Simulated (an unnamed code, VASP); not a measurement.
# B27P26C (C_P) in two plane-wave programs

Wanted: the spread between two codes on one cell, functional and k mesh. The cell is taken from a series of runs on this material, whose earlier steps may have relaxed, scaled, displaced or heated it; both programs get it as it stands.

Calculated with the unnamed code; plane waves, with VASP 6.6.1 beside it; r2SCAN.

## Step 1: The structure

The cell holds 54 atoms: 27 B, 26 P and 1 C. Cell: a = 9.623 Å, b = 9.623 Å, c = 9.623 Å, α = 60.0°, β = 60.0°, γ = 60.0°. It derives from BP (BP (F-43m)). Nearest the centre at fractional (0.250, 0.583, 0.583): C54 at 0.01 Å, B9 at 1.72 Å, B17 at 1.72 Å, B15 at 1.73 Å, B18 at 1.73 Å, P49 at 3.16 Å, P52 at 3.16 Å, P31 at 3.16 Å.

Structure file:

```
B P C
1.0
     0.00000    6.80456    6.80456
     6.80456    0.00000    6.80456
     6.80456    6.80456    0.00000
B P C
27 26 1
Direct
  0.00092 0.99958 0.00022
  0.00107 0.99976 0.33394
  0.00105 0.99975 0.66630
  0.00106 0.33328 0.00041
  0.00081 0.33303 0.33367
  0.00108 0.33330 0.66632
  0.00105 0.66566 0.00039
  0.00109 0.66567 0.33395
  0.03101 0.65629 0.65693
  0.33396 0.99973 0.00038
  0.33344 0.99975 0.33391
  0.33396 0.99971 0.66682
  0.33345 0.33326 0.00041
  0.33345 0.33330 0.33394
  0.32406 0.36327 0.65693
  0.33396 0.66617 0.00036
  0.32407 0.65629 0.36388
  0.32404 0.65625 0.65691
  0.66734 0.99956 0.00020
  0.66736 0.99958 0.33378
  0.66752 0.99973 0.66682
  0.66736 0.33315 0.00022
  0.66755 0.33328 0.33393
  0.66754 0.33326 0.66631
  0.66751 0.66616 0.00038
  0.66753 0.66566 0.33391
  0.66750 0.66617 0.66683
  0.25066 0.24965 0.25029
  0.25060 0.25376 0.58346
  0.25056 0.25381 0.91306
  0.25061 0.58283 0.25440
  0.25056 0.58277 0.91294
  0.25056 0.91240 0.25447
  0.25055 0.91230 0.58342
  0.25100 0.91617 0.91683
  0.58393 0.24984 0.25047
  0.58020 0.25381 0.58342
  0.58388 0.24985 0.91675
  0.58018 0.58278 0.25446
  0.58008 0.58277 0.58343
  0.58396 0.58321 0.91683
  0.58388 0.91611 0.25048
  0.58397 0.91617 0.58386
  0.58397 0.91618 0.91684
  0.91745 0.24966 0.25032
  0.91743 0.24965 0.58353
  0.91760 0.24984 0.91679
  0.91744 0.58288 0.25030
  0.92154 0.58283 0.58348
  0.92159 0.58278 0.91304
  0.91762 0.91615 0.25048
  0.92160 0.91240 0.58342
  0.91762 0.91611 0.91674
  0.25062 0.58280 0.58348
```

## Step 2: unnamed code: single point, r2SCAN

The unnamed code runs on its PAW soft_1 files.

A single point takes one fixed geometry, so differences don't come from the geometry; what else differs is listed under the comparison.

File input.yaml:

```yaml
crystal:
  checkpoint: "../qp1_M2.relax.run"
  host: checkpoint
basis:
  ecutwfc: 500
  xc_grid: 2
hamiltonian:
  xc: r2scan
  pseudopotentials: { kind: paw, paw: { folder: soft_1 } }
kpoints:
  mp_grid: { grid: [2, 2, 2], shift: [0.5, 0.5, 0.5] }
scf:
  occupations: { method: fixed }
  max_iter: 100
output:
  forces: true
  eigenvalues: true
  charged_corrections: { defect_position: [0.25, 0.583333, 0.583333] }
checkpoint:
  read: "../qp1_M2.relax.run"
  write: "../qp1_M2.point_neutral.run"
  compress: false
  write_wavefunctions: false
  write_every: 100000
magnetization:
  spin_polarized: true
  initial_magnetization: 1
  spin_locking: { lock_magnetization: hard }
```

Command:

```
> dft run input.yaml --threads 4 --pin off --max-ram 7536MiB --backend cpu --events-out ev --progress --plain --runs-dir out
```

Numbers of over 12 decimals in the logs are rounded to 6 here.

What it wrote:

```text
Warning: This run holds its total moment fixed (magnetization.spin_locking.lock_magnetization: hard) and mixes its density by anderson or broyden (scf.mixing.algorithm, typed or taken by auto). Slabs with a fixed moment have converged under broyden above another state at the same moment, at the default mixing steps and at smaller ones, and under scf.lower_state_search: standard, light or off a state that such a mixer [...]
checkpoint.read: neither the saved density nor the saved orbitals are used: the state is of another total charge, and does not settle where this run's electrons and spins go. The run starts from its atoms. Which states do: the manual's quickstart, A charge series.
crystal.checkpoint: the structure is that of <dir>, a `relax` run, at its step 5: its result, under r2scan at a charge of 1 e; 54 atoms read, 0 with a starting moment; this deck's charge is 0 e; no density is read with it (checkpoint.read); crystal.structure_sha256 for this input is
Engine: dft, aarch64-unknown-linux-gnu
Pseudopotentials: kind: paw
Pseudopotential: B, paw, valence charge 3, recommended cutoff 500 eV (meta_gga), soft_1/B.paw
Pseudopotential: P, paw, valence charge 5, recommended cutoff 500 eV (meta_gga), soft_1/P.paw
Pseudopotential: C, paw, valence charge 4, recommended cutoff 500 eV (meta_gga), soft_1/C.paw
Functional definition: r2SCAN
  parameter k0 = 0.174
  parameter k1 = 0.065
  parameter a1 = 4.9479
  exchange = r2scan_x(k0 = k0, k1 = k1, a1 = a1)
  correlation = r2scan_c
Crystal: 54 atoms, lattice volume = 630.129 Å³
Basis set: ecut = 500 eV, 16049 PW (Γ), exchange–correlation on 144×144×144 points (8 copies of the dense FFT grid, shifted against one another)
Bands: 162, of which v1, the nominal top of the filled ones, is band 108 counted from 1 (107 counted from 0)
Symmetry: 1 space group operations
Space group: P1 (ITA 1), of the structure as read, at distance tolerance 8.6e-5 Å
Magnetic group: BNS 1.1 (UNI 1), of the structure as read, at distance tolerance 8.6e-5 Å
k-points: 4 of 8 (time reversal used)
Non-local potential: B, projectors of the file, l = 0: 2, l = 1: 2, l = 2: 1
Non-local potential: P, projectors of the file, l = 0: 2, l = 1: 2, l = 2: 1
Non-local potential: C, projectors of the file, l = 0: 2, l = 1: 2, l = 2: 1
PAW form: soft (Blöchl's): semilocal exchange-correlation on the pseudo side does not see the compensation charge
PAW frozen core: B, regenerated for the run's functional (the file was generated under x = pbe(κ = 0.804, μ = 0.219515), c = pbe(β = 0.066725))
PAW frozen core: P, regenerated for the run's functional (the file was generated under x = pbe(κ = 0.804, μ = 0.219515), c = pbe(β = 0.066725))
PAW frozen core: C, regenerated for the run's functional (the file was generated under x = pbe(κ = 0.804, μ = 0.219515), c = pbe(β = 0.066725))
PAW one-centre angular grid: B, 302 points (default); XC on 223 of its mesh's 2233 points in the sphere
PAW one-centre angular grid: P, 302 points (default); XC on 160 Gauss nodes
PAW one-centre angular grid: C, 302 points (default); XC on 219 of its mesh's 2255 points in the sphere
Initial density: superposition of atomic densities (chi_scale 0.1, normalization cell, long waves kept (reshape's long-wave potential 0.13 eV rms))
Starting moments: Σ|m| = 1 μB on 54 of 54 sites
Initial wavefunctions: pseudopotential atomic-orbital guess
Functional: x = r2scan, c = r2scan; τ floored in thin density (d = 2e-4 eV/Å³)
SCF iter   1: F=—  HF=-24249.211335 eV  |F-HF|=—  |Δ(HF+E_count)|=         —  Δρ=4.17e-2 (↑4.17e-2 ↓4.08e-2)  dr2=4.65e1  dr2_τ=1.37e0  dr2_m=4.21e-3  M=1.000 μB ∫|m|=1.001 μB  β_m=1.20  ethr=3.10e-3  ⟨swp⟩=5.8  Hψ=4914  notcnv=0  defer=390
preconditioner: auto → Resta (q_TF=auto, 2.281 Å⁻¹)  ε∞=4.5  [insulator: Δε(μ)=0.000 eV  Ē_g=11.640 eV  n_scr=136 (ndim 8)  ℏωp=21.7 eV  f_vac=0.000  ε∞_Penn≈4.5]
spin=Collinear: Resta preconditioning applied to the charge; magnetization (m = ρ↑ − ρ↓) channel mixes plain (no charge-response kernel on spin).
SCF iter   2: F=—  HF=-24243.069440 eV  |F-HF|=—  |Δ(HF+E_count)|=    6.14e0  Δρ=2.87e-2 (↑2.87e-2 ↓2.85e-2)  dr2=2.09e1  dr2_τ=4.51e-2  dr2_m=1.06e-4  M=1.000 μB ∫|m|=1.074 μB  β_m=1.20  ethr=3.10e-3  ⟨swp⟩=2.0  Hψ=2140  notcnv=0  defer=396  κ⁻¹=1.0e0(r=1)
[...]
atom   6  P      0.05703501     0.13190030     0.09649765
  atom   7  B     -0.05340468    -0.12089052    -0.06590488
  atom   8  P      0.13815630     0.19527696     0.07215606
  atom   9  B     -0.08116891    -0.14448643    -0.06831827
  atom  10  C      0.18248794     0.30760354     0.15536488
  atom  11  B     -0.12260318    -0.17945332    -0.10372417
  atom  12  P      0.05827024     0.13078267     0.07120720
  atom  13  B     -0.06777657    -0.12844188    -0.08756993
  atom  14  P      0.06455949     0.17344965     0.04399527
  atom  15  B     -0.12328765    -0.17233905    -0.10985527
  atom  16  P      0.05081753     0.14253406     0.03544949
  atom  17  B     -0.08104105    -0.23491376    -0.12685547
  atom  18  P      0.04926823     0.11772030     0.06247219
  atom  19  B     -0.05550255    -0.11296846    -0.04233876
  atom  20  P      0.09094461     0.11095637     0.04957840
  atom  21  B     -0.05392081    -0.16710047    -0.04509552
  atom  22  P      0.11452933     0.13065020     0.04550881
  atom  23  B     -0.07123348    -0.11634789    -0.06080546
  atom  24  P      0.04707023     0.09328208     0.03808452
  atom  25  B     -0.05978099    -0.13420474    -0.08544861
  atom  26  P      0.10333084     0.12520031     0.05174499
  atom  27  B     -0.11319861    -0.17971775    -0.11115466
  atom  28  P      0.08265317     0.12720574     0.03951714
  atom  29  B     -0.14531030    -0.15266293    -0.12611391
[...]
atom  47  B     -0.10113157    -0.13285419    -0.04311173
  atom  48  P      0.06926231     0.12415983     0.08933770
  atom  49  B     -0.05634112    -0.11105892    -0.04395378
  atom  50  P      0.05824017     0.13702213     0.04867594
  atom  51  B     -0.10215538    -0.12648427    -0.05230567
  atom  52  P      0.05823082     0.17656849     0.05168978
  atom  53  B     -0.07222835    -0.12490720    -0.06260722
  atom  54  P      0.03425342     0.10387977     0.03711366
  max |Σ_I F_I| component: 5.25e-3 eV/Å
--- Band table (eV; the first three rows and the last of 8) ---
  k-point 0 ↑: bands = [... 104 lower, 7.9208, 8.1315, 8.8452, 8.8646, 10.9003, 10.9020, 10.9188, 11.2194, ... 50 higher]
  k-point 1 ↑: bands = [... 104 lower, 7.7130, 7.8889, 8.3889, 8.5263, 10.8108, 11.6793, 11.7969, 11.8056, ... 50 higher]
  k-point 2 ↑: bands = [... 104 lower, 7.7172, 7.8759, 8.3884, 8.5113, 10.8133, 11.6841, 11.7987, 11.8057, ... 50 higher]
  k-point 3 ↓: bands = [... 104 lower, 7.7464, 7.9449, 8.4033, 8.5889, 10.8282, 11.7040, 11.8215, 11.8276, ... 50 higher]
```

The job ended after 2.6 min (4 threads of Arm Neoverse V1, shared host; peak memory 3.1 GiB).

## Step 3: VASP: single point, r2SCAN

The same cell, functional and mesh now go to VASP, with its own data sets.

Lines of VASP's logs that name or quote its potential files are left out.

File INCAR:

```
SYSTEM = B27P26C
PREC = Accurate
ENCUT = 580
EDIFF = 1E-06
NELM = 200
ISMEAR = 0
SIGMA = 0.01
LREAL = Auto
ALGO = Normal
METAGGA = R2SCAN
LASPH = .TRUE.
NBANDS = 152
ISPIN = 2
MAGMOM = 0.01 0.01 0.01 0.02 0.01 0.01 0.01 0.01 0.01 0.01 0.01 0.01 0.01 0.01 0.01 0.01 0.01 0.01 0.01 0.01 0.01 0.01 0.02 0.01 0.01 0.01 0.01 0.01 0.01 0.01 0.01 0.01 0.01 0.01 0.01 0.01 0.01 0.01 0.01 0.01 0.01 0.01 0.01 0.01 0.01 0.01 0.01 0.01 0.01 0.01 0.01 0.01 0.01 0.02
LORBIT = 11
LWAVE = .FALSE.
LCHARG = .FALSE.
ISIF = 2
ISYM = 0
NUPDOWN = 1
GGA_COMPAT = .FALSE.
LMIXTAU = .TRUE.
KPAR = 4
```

File POSCAR:

```
B27P26C
1.0
    0.0000000000      6.8045562257      6.8045562257
    6.8045562257      0.0000000000      6.8045562257
    6.8045562257      6.8045562257      0.0000000000
B P C
27 26 1
Direct
    0.0009207152      0.9995819321      0.0002244097
    0.0010717781      0.9997580171      0.3339353383
    0.0010505593      0.9997533560      0.6663008018
    0.0010629784      0.3332842138      0.0004095798
    0.0008081486      0.3330307073      0.3336717089
    0.0010775991      0.3333040452      0.6663170114
    0.0010511420      0.6656607576      0.0003928738
    0.0010888796      0.6656749261      0.3339524398
    0.0310123862      0.6562910632      0.6569311945
    0.3339565687      0.9997260958      0.0003802510
    0.3334372416      0.9997533560      0.3339141196
    0.3339605671      0.9997095889      0.6668241274
    0.3334489390      0.3332628644      0.0004077992
    0.3334534511      0.3333040452      0.3339411593
    0.3240639996      0.3632685256      0.6569275600
    0.3339629161      0.6661710542      0.0003640442
    0.3240676342      0.6562910632      0.3638759465
    0.3240443024      0.6562522950      0.6569078626
    0.6673361414      0.9995586176      0.0001997017
    0.6673608495      0.9995819321      0.3337842754
    0.6675166907      0.9997260958      0.6668201290
    0.6673563106      0.3331471903      0.0002198708
    0.6675460196      0.3332842138      0.3339265387
    0.6675442390      0.3332628644      0.6663124992
    0.6675130526      0.6661614965      0.0003766129
    0.6675293136      0.6656607576      0.3339147022
    0.6675004839      0.6661710542      0.6668264763
    0.2506635726      0.2496469827      0.2502929709
    0.2505975505      0.2537600590      0.5834611108
    0.2505576903      0.2538106421      0.9130647852
    0.2506127840      0.5828262100      0.2543989168
    0.2505649409      0.5827696444      0.9129423802
    0.2505601932      0.9123978584      0.2544650067
    0.2505545349      0.9122984431      0.5834180952
    0.2510007702      0.9161704466      0.9168322792
    0.5839292250      0.2498408740      0.2504676682
    0.5802012249      0.2538106421      0.5834212506
    0.5838830673      0.2498468594      0.9167466276
    0.5801764403      0.5827805148      0.2544563197
    0.5800788200      0.5827696444      0.5834285012
    0.5839641037      0.5832085038      0.9168276640
    0.5838754884      0.9161084379      0.2504833995
    0.5839687189      0.9161704466      0.5838643304
    0.5839740078      0.9161817473      0.9168375680
    0.9174548717      0.2496588359      0.2503184320
    0.9174294106      0.2496469827      0.5835271329
    0.9176041080      0.2498408740      0.9167927853
    0.9174354540      0.5828812705      0.2502990143
    0.9215353565      0.5828262100      0.5834763443
    0.9215927594      0.5827805148      0.9130400006
    0.9176180211      0.9161492939      0.2504815814
    0.9216014464      0.9123978584      0.5834237535
    0.9176198392      0.9161084379      0.9167390486
    0.2506188397      0.5828026391      0.5834824000
```

File KPOINTS:

```
Points of the shifted mesh
8
Reciprocal
 0.2500000000  0.2500000000  0.2500000000 1
 0.2500000000  0.2500000000  0.7500000000 1
 0.2500000000  0.7500000000  0.2500000000 1
 0.2500000000  0.7500000000  0.7500000000 1
 0.7500000000  0.2500000000  0.2500000000 1
 0.7500000000  0.2500000000  0.7500000000 1
 0.7500000000  0.7500000000  0.2500000000 1
 0.7500000000  0.7500000000  0.7500000000 1
```

Potentials, in the order of the species: B, P and C (PBE family, release 64).

Command:

```
> mpirun -np 8 vasp_std
```

What it wrote:

```text
[banner, memory and clock lines left out]
running    8 mpi-ranks, on    1 nodes
[...]
|                                                                             |
|           W    W    AA    RRRRR   N    N  II  N    N   GGGG   !!!           |
|           W    W   A  A   R    R  NN   N  II  NN   N  G    G  !!!           |
|           W    W  A    A  R    R  N N  N  II  N N  N  G       !!!           |
|           W WW W  AAAAAA  RRRRR   N  N N  II  N  N N  G  GGG   !            |
|           WW  WW  A    A  R   R   N   NN  II  N   NN  G    G                |
|           W    W  A    A  R    R  N    N  II  N    N   GGGG   !!!           |
|                                                                             |
|     For optimal performance we recommend to set                             |
|       NCORE = 2 up to number-of-cores-per-socket                            |
|     NCORE specifies how many cores store one orbital (NPAR=cpu/NCORE).      |
|     This setting can greatly improve the performance of VASP for DFT.       |
[...]
|                                                                             |
|     You enforced a specific xc type in the INCAR file but a different       |
|     [... a line on the potential file left out ...]
|     I HOPE YOU KNOW WHAT YOU ARE DOING!                                     |
|                                                                             |

 LDA part: xc-table for (None), standard interpolation
 POSCAR, INCAR and KPOINTS ok, starting setup
[...]
entering main loop
       N       E                     dE             d eps       ncg     rms          rms(c)
DAV:   1     0.610427340825E+03    0.61043E+03   -0.10410E+05  4864   0.142E+03
DAV:   2    -0.444066156094E+03   -0.10545E+04   -0.99313E+03  5888   0.236E+02
DAV:   3    -0.514137710574E+03   -0.70072E+02   -0.68984E+02  6080   0.559E+01
DAV:   4    -0.515624948134E+03   -0.14872E+01   -0.14751E+01  6104   0.864E+00
[...]
DAV:  16    -0.465485540973E+03   -0.18964E-03   -0.18882E-04  5360   0.458E-02    0.161E-02
DAV:  17    -0.465485534271E+03    0.67023E-05   -0.55773E-05  5392   0.230E-02    0.125E-02
DAV:  18    -0.465485534949E+03   -0.67789E-06   -0.28188E-06  5344   0.522E-03
   1 F= -.46548553E+03 E0= -.46548457E+03  d E =-.192711E-02  mag=     1.0000
```

Parts of OUTCAR (step 3):

```text
  FREE ENERGIE OF THE ION-ELECTRON SYSTEM (eV)
  ---------------------------------------------------
  free  energy   TOTEN  =      -465.4855349490 eV

  energy  without entropy=     -465.4836078409  energy(sigma->0) =     -465.48457139

 magnetization (x)
# of ion       s       p       d       tot
------------------------------------------
    1        0.001   0.010   0.000   0.011
    2        0.001   0.016   0.000   0.016
    3        0.001   0.014   0.000   0.015
    4        0.001   0.016   0.000   0.016
    5        0.001   0.012   0.000   0.013
    6        0.001   0.013   0.000   0.014
    7        0.001   0.014   0.000   0.015
    8        0.001   0.013   0.000   0.014
    9        0.001   0.016   0.000   0.017
   10        0.001   0.012   0.000   0.013
   11        0.001   0.014   0.000   0.015
   12        0.001   0.012   0.000   0.013
   13        0.001   0.014   0.000   0.015
[...]
--------------------------------------------------
tot          0.024   0.654   0.000   0.678

[... 1 further part left out ...]
```

The run ends at a pressure of -3.41 GPa, with forces up to 0.37 eV/Å.

## Step 4: Comparison

Known differences besides the potentials themselves: VASP starts from the moments at which the unnamed code ended; VASP keeps PBE cores, the unnamed code makes them for the functional; fixed occupations in the unnamed code, narrow Gaussian smearing in VASP; the cutoff is 500 eV in the unnamed code and 580 eV in VASP (PREC = Accurate, projectors in real space). Total energies have different zeros and are not compared.

The two programs side by side:

```csv
quantity,unnamed code,VASP,difference
"total moment, fixed by the input (μB)",1.00,1.00,0.00
```

Forces on 8 of the 54 atoms, those with the largest forces and the largest differences (eV/Å; atoms numbered as in POSCAR):

```csv
atom,"unnamed code x, y, z","VASP x, y, z"
B6,"-0.123, -0.179, -0.104","-0.132, -0.136, -0.122"
B9,"-0.081, -0.235, -0.127","-0.063, -0.192, -0.194"
B15,"-0.145, -0.153, -0.126","-0.198, -0.065, -0.196"
B17,"-0.148, -0.237, -0.064","-0.194, -0.193, -0.065"
B18,"-0.092, -0.168, -0.076","-0.083, -0.086, -0.083"
P31,"0.138, 0.195, 0.072","0.139, 0.143, 0.083"
P49,"0.085, 0.195, 0.126","0.080, 0.140, 0.138"
C54,"0.182, 0.308, 0.155","0.214, 0.213, 0.215"
```

The forces differ by 35 meV/Å r.m.s., which is 35.0 % of the r.m.s. force of 0.099 eV/Å (both taken over all components).

## Step 5: Summary of results

- r.m.s. force difference (single point, r2SCAN): 35 meV/Å

The r.m.s. force difference is 35 meV/Å (single point, r2SCAN), beyond the 12 meV/Å picked in this series as the mark of a large difference. What causes the difference of the single point, r2SCAN pair stays open here. How closely two codes agree says nothing of how well the functional describes the real material.

[Lines on the potential files, build, host, timing and source positions are cut from VASP's logs without a mark.]

[Logs are printed without paths, hosts, clocks, repeated set-up lines and the standing remarks that a program may print on its own settings, such as how far it seeks lower states.]

[Hosts, paths, dates, database ids (printed as entryN), source tags and the programs' standing remarks are cut or masked in the printed files.]

[VASP runs that did not converge can be left out without a line of their own.]
